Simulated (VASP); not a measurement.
**LiFeN: single point with PBE**

The system is LiFeN.

```
Fe N Li
1.0
     3.10060    0.00000    0.00000
    -1.55030    2.68520    0.00000
     0.00000    0.00000    4.14534
Fe N Li
1 1 1
Direct
  0.33149 0.65398 0.50267
  0.99281 0.00696 0.49526
  0.01010 0.01237 0.99761
```

The cell comes from a database or a generator and needn't be the stable form of this composition.

The cell isn't the ideal one: atoms moved at random, drawn with an rms of 0.05 Å.

```json
{
  "Program": "VASP 6.6.1",
  "Task": "single point",
  "Functional": "PBE",
  "Potentials or basis": "VASP PAW PBE potentials, release 64 (Fe, N, Li_sv)",
  "Cutoff": "520 eV",
  "k mesh": "10 × 10 × 7",
  "Occupations": "fermi-dirac, width 0.05 eV",
  "Spin": "collinear spin, ferromagnetic start",
  "Starting moments": "[3.0, 0.0, 0.0] μB"
}
```

| Item | Value |
| --- | --- |
| Largest force | 1.335 eV/Å |
| Band gap on the k mesh | none (metal or under the smearing width) |
| Net moment | 0.41 μB per cell |
| Site moments | Fe +0.41; N -0.00; Li -0.00 μB |
| Valence electrons inside the program's atomic spheres | Fe 7.69; N 3.72; Li 2.09 |

Forces on the atoms (eV/Å):
```
Fe  -0.819  1.053  0.058
N    0.815 -0.981 -0.114
Li   0.004 -0.072  0.057
```

Levels at points of the mesh, in eV from the Fermi level:
Spin up:
| k point | band 6 | band 7 | band 8 | band 9 | band 10 | band 11 |
| --- | --- | --- | --- | --- | --- | --- |
| (0.00, 0.00, 0.00) | -2.73 | -1.04 | -0.87 | 2.14 | 3.50 | 3.69 |
| (0.50, 0.00, 0.00) | -1.85 | -1.29 | -1.15 | 0.06 | 0.67 | 4.21 |
| (0.00, 0.50, 0.00) | -1.98 | -1.41 | -1.10 | -0.20 | 0.80 | 4.45 |
| (0.50, 0.50, 0.00) | -1.77 | -1.24 | -1.08 | 0.41 | 0.46 | 4.14 |
Spin down:
```tsv
k point	band 6	band 7	band 8	band 9	band 10	band 11
(0.00, 0.00, 0.00)	-2.61	-0.69	-0.51	2.32	3.78	4.07
(0.50, 0.00, 0.00)	-1.61	-0.93	-0.80	0.46	0.92	4.21
(0.00, 0.50, 0.00)	-1.73	-1.10	-0.76	0.25	1.05	4.46
(0.50, 0.50, 0.00)	-1.55	-0.90	-0.61	0.67	0.79	4.13
```

Wall time 11 min on 1 thread of Intel(R) Xeon(R) Platinum 8375C CPU @ 2.90GHz (Ice Lake), with other jobs on the host, peak memory 0.45 GiB.

Caveat: a cell with one magnetic atom can't hold antiferromagnetic order, which such compounds often take.
